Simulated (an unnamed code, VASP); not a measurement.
**Ti33O64 (start site: Ti_i (4-fold void)) in two plane-wave programs**

One calculation is typed for both programs; each brings its own data sets. How far apart do they land? The structure shown is the end of the unnamed-code relaxation below.

Main program and level: unnamed code; plane waves, with VASP 6.6.1 beside it; r2SCAN.

**1. Starting point**

The cell holds 97 atoms: 33 Ti and 64 O. Its edges and angles: a = 10.684 Å, b = 10.684 Å, c = 9.593 Å, α = 90.0°, β = 90.0°, γ = 90.0°. It derives from TiO2 (TiO2 (I4_1/amd)). Nearest the centre at fractional (0.525, 0.475, 0.410): Ti33 at 0.58 Å, O86 at 1.44 Å, O75 at 1.79 Å, O82 at 2.01 Å, O37 at 2.03 Å, O60 at 2.41 Å, Ti29 at 2.61 Å, Ti8 at 2.62 Å. The cell carries charge +2.

**2. The unnamed code: relaxation, r2SCAN**

The unnamed code runs on its PAW soft_1 files.

This run makes the geometry at which the two programs are then compared.

input.yaml

```yaml
crystal:
  lattice:
    - [3.77722781, 3.77722781, 0.0]
    - [-3.77722781, 3.77722781, 0.0]
    - [0.0, 0.0, 9.59309384]
  atoms:
    - { symbol: Ti, position: [0.0, 0.0, 0.0] }
    - { symbol: Ti, position: [0.0, 0.5, 0.5] }
    - { symbol: Ti, position: [0.5, 0.0, 0.5] }
    - { symbol: Ti, position: [0.5, 0.5, 0.0] }
    - { symbol: Ti, position: [0.25, 0.25, 0.25] }
    - { symbol: Ti, position: [0.25, 0.75, 0.75] }
    - { symbol: Ti, position: [0.75, 0.25, 0.75] }
    - { symbol: Ti, position: [0.75, 0.75, 0.25] }
    - { symbol: O, position: [0.25, 0.25, 0.45716038] }
    - { symbol: O, position: [0.25, 0.75, 0.95716038] }
    - { symbol: O, position: [0.75, 0.25, 0.95716038] }
    - { symbol: O, position: [0.75, 0.75, 0.45716038] }
    - { symbol: O, position: [0.0, 0.0, 0.20716038] }
    - { symbol: O, position: [0.0, 0.5, 0.70716038] }
    - { symbol: O, position: [0.5, 0.0, 0.70716038] }
    - { symbol: O, position: [0.5, 0.5, 0.20716038] }
    - { symbol: O, position: [0.25, 0.25, 0.04283962] }
    - { symbol: O, position: [0.25, 0.75, 0.54283962] }
    - { symbol: O, position: [0.75, 0.25, 0.54283962] }
    - { symbol: O, position: [0.75, 0.75, 0.04283962] }
    - { symbol: O, position: [0.0, 0.0, 0.79283962] }
    - { symbol: O, position: [0.0, 0.5, 0.29283962] }
    - { symbol: O, position: [0.5, 0.0, 0.29283962] }
    - { symbol: O, position: [0.5, 0.5, 0.79283962] }
  supercell: [2, 2, 1]
  defects:
    - { interstitial: { symbol: Ti, position: [0.525047, 0.474953, 0.409533] } }
total_charge: 2
basis:
  ecutwfc: 500
  xc_grid: 2
hamiltonian:
  xc: r2scan
  pseudopotentials: { kind: paw, paw: { folder: soft_1 } }
kpoints:
  mp_grid: { grid: [1, 1, 1], shift: [0.25, 0.25, 0.25] }
scf:
  occupations: { method: fixed }
  max_iter: 80
output:
  forces: true
  charged_corrections: { epsilon: [6.86, 6.86, 6.3], static_epsilon: [65.68, 65.68, 30.22] }
relax:
  f_tol: 0.02
  max_steps: 80
  random_displacement: { amplitude: 0.05, seed: 8091 }
checkpoint:
  write: "../qp2.relax.run"
  compress: false
  write_wavefunctions: true
  write_every: 100000
```

Started as:

```sh
$ dft run input.yaml --threads 32 --pin off --max-ram 56524MiB --backend cuda --events-out ev --progress --plain --runs-dir out --max-vram 78GiB
```

The log of the run:

```text
Engine: dft, aarch64-unknown-linux-gnu
[...]
Pseudopotential: Ti, paw, valence charge 12, recommended cutoff 500 eV (meta_gga), soft_1/Ti.paw
Pseudopotential: O, paw, valence charge 6, recommended cutoff 500 eV (meta_gga), soft_1/O.paw
Functional definition: r2SCAN
[...]
Crystal: 97 atoms, lattice volume = 1094.952 Å³
Basis set: ecut = 500 eV, 27819 PW (Γ), exchange–correlation on 160×160×144 points (8 copies of the dense FFT grid, shifted against one another)
Bands: 486, of which v1, the nominal top of the filled ones, is band 389 counted from 1 (388 counted from 0)
[...]
k-points: 1
[...]
Functional: x = r2scan, c = r2scan; τ floored in thin density (d = 2e-4 eV/Å³)
[...]
SCF iter  14: F=-119202.742842 eV  HF=-119202.742841 eV  |F-HF|=2.78e-7  |Δ(HF+E_count)|=   1.08e-7  Δρ=1.27e-5  dr2=1.32e-6  dr2_τ=1.27e-7  ethr=1.29e-9  ⟨swp⟩=4.0  Hψ=1448  notcnv=0
SCF 1 converged in 14 iterations: F = -119202.742842 eV  dr2 = 1.32e-6
[...]
relax step   1: F+E_penalty+E_count = -119202.74284171 eV  Δ(F+E_penalty+E_count) = +0.000e0 eV  max|allowed force component| = 5.297e0 eV/Å  Δτ_max = 0.0000 Å  (14 SCF iters, dr2 threshold 1.00e-5 eV [...]
[...]
SCF 2 converged in 8 iterations: F = -119206.745186 eV  dr2 = 2.96e-5
[...]
relax step   4: F+E_penalty+E_count = -119207.82844551 eV  Δ(F+E_penalty+E_count) = -7.524e-2 eV  max|allowed force component| = 3.714e-1 eV/Å  Δτ_max = 0.1660 Å  (8 SCF iters, dr2 threshold 3.98e-5 e [...]
[...]
SCF 9 converged in 6 iterations: F = -119207.997871 eV  dr2 = 3.15e-5
[...]
SCF 11 converged in 13 iterations: F = -119207.934071 eV  dr2 = 4.96e-5
[...]
SCF 23 converged in 10 iterations: F = -119208.328990 eV  dr2 = 1.87e-8
[...]
SCF 25 converged in 2 iterations: F = -119208.329597 eV  dr2 = 8.32e-8
[...]
```

Run time: 25 s. Hardware: 1 × NVIDIA GB200 (shared by up to 2 runs) with 32 threads of Arm Neoverse V2, shared host; peak memory 2.1 GiB.

**3. VASP: single point, r2SCAN**

The same cell, functional and mesh now go to VASP, with its own data sets.

Lines of VASP's logs that name or quote its potential files are left out.

INCAR

```
SYSTEM = Ti33O64
PREC = Accurate
ENCUT = 580
EDIFF = 1E-06
NELM = 120
ISMEAR = 0
SIGMA = 0.01
LREAL = Auto
ALGO = Normal
METAGGA = R2SCAN
LASPH = .TRUE.
NELECT = 778
NBANDS = 456
LORBIT = 11
LWAVE = .FALSE.
LCHARG = .FALSE.
ISIF = 2
ISYM = 0
GGA_COMPAT = .FALSE.
LMIXTAU = .TRUE.
```

POSCAR

```
Ti33O64
1.0
    7.5544556200      7.5544556200      0.0000000000
   -7.5544556200      7.5544556200      0.0000000000
    0.0000000000      0.0000000000      9.5930938400
Ti O
33 64
Direct
    0.9990430000      0.9989000000      0.9966400000
    0.9992200000      0.2444400000      0.4993000000
[... 5 atom lines left out ...]
    0.3644600000      0.3642900000      0.2438700000
[... 2 atom lines left out ...]
    0.2301600000      0.4983900000      0.5001300000
[... 1 atom line left out ...]
    0.1246200000      0.6251000000      0.2459500000
[... 1 atom line left out ...]
    0.3688400000      0.6313400000      0.7525000000
    0.3748600000      0.8757300000      0.2457500000
[... 1 atom line left out ...]
    0.4985300000      0.2299900000      0.5000800000
[... 2 atom lines left out ...]
    0.6253200000      0.1244800000      0.2459800000
    0.6315000000      0.3687200000      0.7524900000
[... 1 atom line left out ...]
    0.8757900000      0.3747300000      0.2458500000
    0.4996500000      0.4995500000      0.9791800000
    0.5006100000      0.7692600000      0.4999700000
    0.7694100000      0.5004300000      0.4999600000
[... 1 atom line left out ...]
    0.6349400000      0.6348200000      0.2446100000
[... 3 atom lines left out ...]
    0.4991800000      0.4991300000      0.4550500000
[... 3 atom lines left out ...]
    0.3727200000      0.3725700000      0.4641600000
[... 3 atom lines left out ...]
    0.2466600000      0.2464400000      0.2046700000
[... 1 atom line left out ...]
    0.1187500000      0.3745700000      0.5421800000
    0.3747100000      0.1186300000      0.5421500000
    0.3817600000      0.3815600000      0.0504500000
[... 4 atom lines left out ...]
    0.1260100000      0.6297300000      0.4575300000
[... 1 atom line left out ...]
    0.3740700000      0.6260300000      0.9520600000
    0.3701600000      0.8737600000      0.4577700000
[... 2 atom lines left out ...]
    0.2484900000      0.5025500000      0.7028600000
    0.2535800000      0.7454100000      0.2053600000
[... 2 atom lines left out ...]
    0.3853300000      0.6141200000      0.5314000000
[... 3 atom lines left out ...]
    0.2443100000      0.4935700000      0.2948600000
[... 1 atom line left out ...]
    0.6299900000      0.1259600000      0.4575400000
    0.6261200000      0.3738800000      0.9519900000
[... 1 atom line left out ...]
    0.8738800000      0.3699400000      0.4577300000
[... 1 atom line left out ...]
    0.5026800000      0.2483400000      0.7028700000
[... 1 atom line left out ...]
    0.7453900000      0.2536000000      0.2053200000
[... 1 atom line left out ...]
    0.6142000000      0.3852600000      0.5313600000
[... 3 atom lines left out ...]
    0.4936300000      0.2440300000      0.2948900000
[... 1 atom line left out ...]
    0.7509200000      0.2474100000      0.7890800000
    0.6258700000      0.6257700000      0.4641700000
[... 3 atom lines left out ...]
    0.4996200000      0.4992900000      0.2645600000
    0.4955000000      0.7520700000      0.7026500000
    0.7522000000      0.4954000000      0.7027000000
    0.7525800000      0.7524100000      0.2050400000
    0.6180600000      0.6178400000      0.0507800000
    0.6255500000      0.8795600000      0.5413900000
    0.8797100000      0.6253800000      0.5413800000
[... 1 atom line left out ...]
    0.5000000000      0.4999000000      0.7867000000
    0.5048500000      0.7544900000      0.2950400000
    0.7547700000      0.5048600000      0.2950700000
    0.7462500000      0.7461100000      0.7922500000
```

KPOINTS

```
Points of the shifted mesh
1
Reciprocal
 0.2500000000  0.2500000000  0.2500000000 1
```

PAW data sets: Ti_sv and O (PBE family, release 64).

Started as:

```sh
$ export OMP_NUM_THREADS=3
$ mpirun -np 1 vasp_std
```

The log of the run:

```text
[banner, memory and clock lines left out]
running    1 mpi-ranks, on    1 nodes
[...]
Offloading initialized ...    1 GPUs detected
[...]
|                                                                             |
|               ----> ADVICE to this user running VASP <----                  |
|                                                                             |
|     You enforced a specific xc type in the INCAR file but a different       |
|     [... a line on the potential file left out ...]
|     I HOPE YOU KNOW WHAT YOU ARE DOING!                                     |
|                                                                             |

 LDA part: xc-table for (None), standard interpolation
 POSCAR, INCAR and KPOINTS ok, starting setup
[...]
entering main loop
       N       E                     dE             d eps       ncg     rms          rms(c)
DAV:   1     0.143868409963E+05    0.14387E+05   -0.40469E+05   912   0.222E+03
DAV:   2     0.198119084060E+04   -0.12406E+05   -0.11952E+05   912   0.702E+02
DAV:   3    -0.125747258238E+04   -0.32387E+04   -0.31283E+04  1112   0.306E+02
DAV:   4    -0.161942025719E+04   -0.36195E+03   -0.36053E+03  1296   0.109E+02
DAV:   5    -0.165324942197E+04   -0.33829E+02   -0.33774E+02  1488   0.266E+01BRMIX: very serious problems
 the old and the new charge density differ
 old charge density:   780.00000 new  778.00001
    0.133E+02
DAV:   6    -0.112608108177E+04    0.52717E+03   -0.12732E+03  1264   0.112E+02    0.401E+01
DAV:   7    -0.114184978248E+04   -0.15769E+02   -0.11464E+02  1216   0.214E+01    0.234E+01
DAV:   8    -0.114507488893E+04   -0.32251E+01   -0.38499E+01  1336   0.169E+01    0.129E+01
DAV:   9    -0.114428004769E+04    0.79484E+00   -0.85328E+00  1344   0.742E+00    0.514E+00
[...]
DAV:  22    -0.114411152838E+04   -0.43228E-05   -0.22144E-05  1240   0.136E-02    0.127E-02
DAV:  23    -0.114411152812E+04    0.26438E-06   -0.12660E-05  1072   0.967E-03    0.384E-03
DAV:  24    -0.114411152839E+04   -0.26992E-06   -0.20778E-06   680   0.396E-03
   1 F= -.11441115E+04 E0= -.11441115E+04  d E =-.612075E-11
```

Parts of OUTCAR (step 3):

```text
  FREE ENERGIE OF THE ION-ELECTRON SYSTEM (eV)
  ---------------------------------------------------
  free  energy   TOTEN  =     -1144.1115283858 eV

  energy  without entropy=    -1144.1115283858  energy(sigma->0) =    -1144.11152839
```

The run ends at a pressure of 1.21 GPa, with forces up to 0.14 eV/Å.

**4. Comparison**

Known differences besides the potentials themselves: VASP keeps PBE cores, the unnamed code makes them for the functional; fixed occupations in the unnamed code, narrow Gaussian smearing in VASP; the cutoff is 500 eV in the unnamed code and 580 eV in VASP (PREC = Accurate, projectors in real space); in our runs with r2SCAN, forces from VASP's data set Ti_sv part from the unnamed code's all-electron ones, so neither program is the reference here. Total energies have different zeros and are not compared.

The two programs side by side:

```csv
quantity,unnamed code,VASP,difference
gap on the k mesh (eV),0.092,0.093,0.000
```

Forces on 7 of the 97 atoms, those with the largest forces and the largest differences (eV/Å; atoms numbered as in POSCAR):

```csv
atom,"unnamed code x, y, z","VASP x, y, z"
Ti11,"-0.004, -0.008, 0.001","0.083, 0.088, -0.007"
Ti18,"-0.002, -0.005, 0.007","-0.090, 0.092, 0.000"
Ti22,"-0.001, 0.011, 0.001","-0.073, 0.004, -0.082"
Ti26,"-0.013, 0.005, 0.005","0.078, -0.090, 0.001"
Ti27,"0.002, 0.005, 0.011","-0.089, -0.090, 0.007"
O86,"-0.004, -0.007, -0.001","-0.004, -0.004, -0.140"
O94,"0.003, -0.007, 0.003","0.002, -0.006, -0.133"
```

The forces differ by 35 meV/Å r.m.s., where the r.m.s. force is 0.006 eV/Å in the unnamed code and 0.034 eV/Å in VASP: the atoms lie near their places of rest in the unnamed code, so a percentage would say little (all taken over all components). A gap on the mesh is an upper bound, since the band edges may lie between its points. The cell carries a charge of +2 e against a uniform background, so its pressure also hangs on how the neutralising background is counted, and in a defect's cell a gap may be the spacing between its levels.

**5. Results**

```json
{
  "r.m.s. force difference (single point, r2SCAN)": "35 meV/Å"
}
```

In words: The r.m.s. force difference is 35 meV/Å (single point, r2SCAN), beyond the 12 meV/Å picked in this series as the mark of a large difference. What causes the difference of the single point, r2SCAN pair stays open here. Such differences can come from data sets, numerical settings and the points named under the comparisons, not from the functional's error against experiment.

[Lines on the potential files, build, host, timing and source positions are cut from VASP's logs without a mark.]

[Logs are printed without paths, hosts, clocks, repeated set-up lines and the standing remarks that a program may print on its own settings, such as how far it seeks lower states.]

[Hosts, paths, dates, database ids (printed as entryN), source tags and the programs' standing remarks are cut or masked in the printed files.]

[VASP runs that did not converge can be left out without a line of their own.]
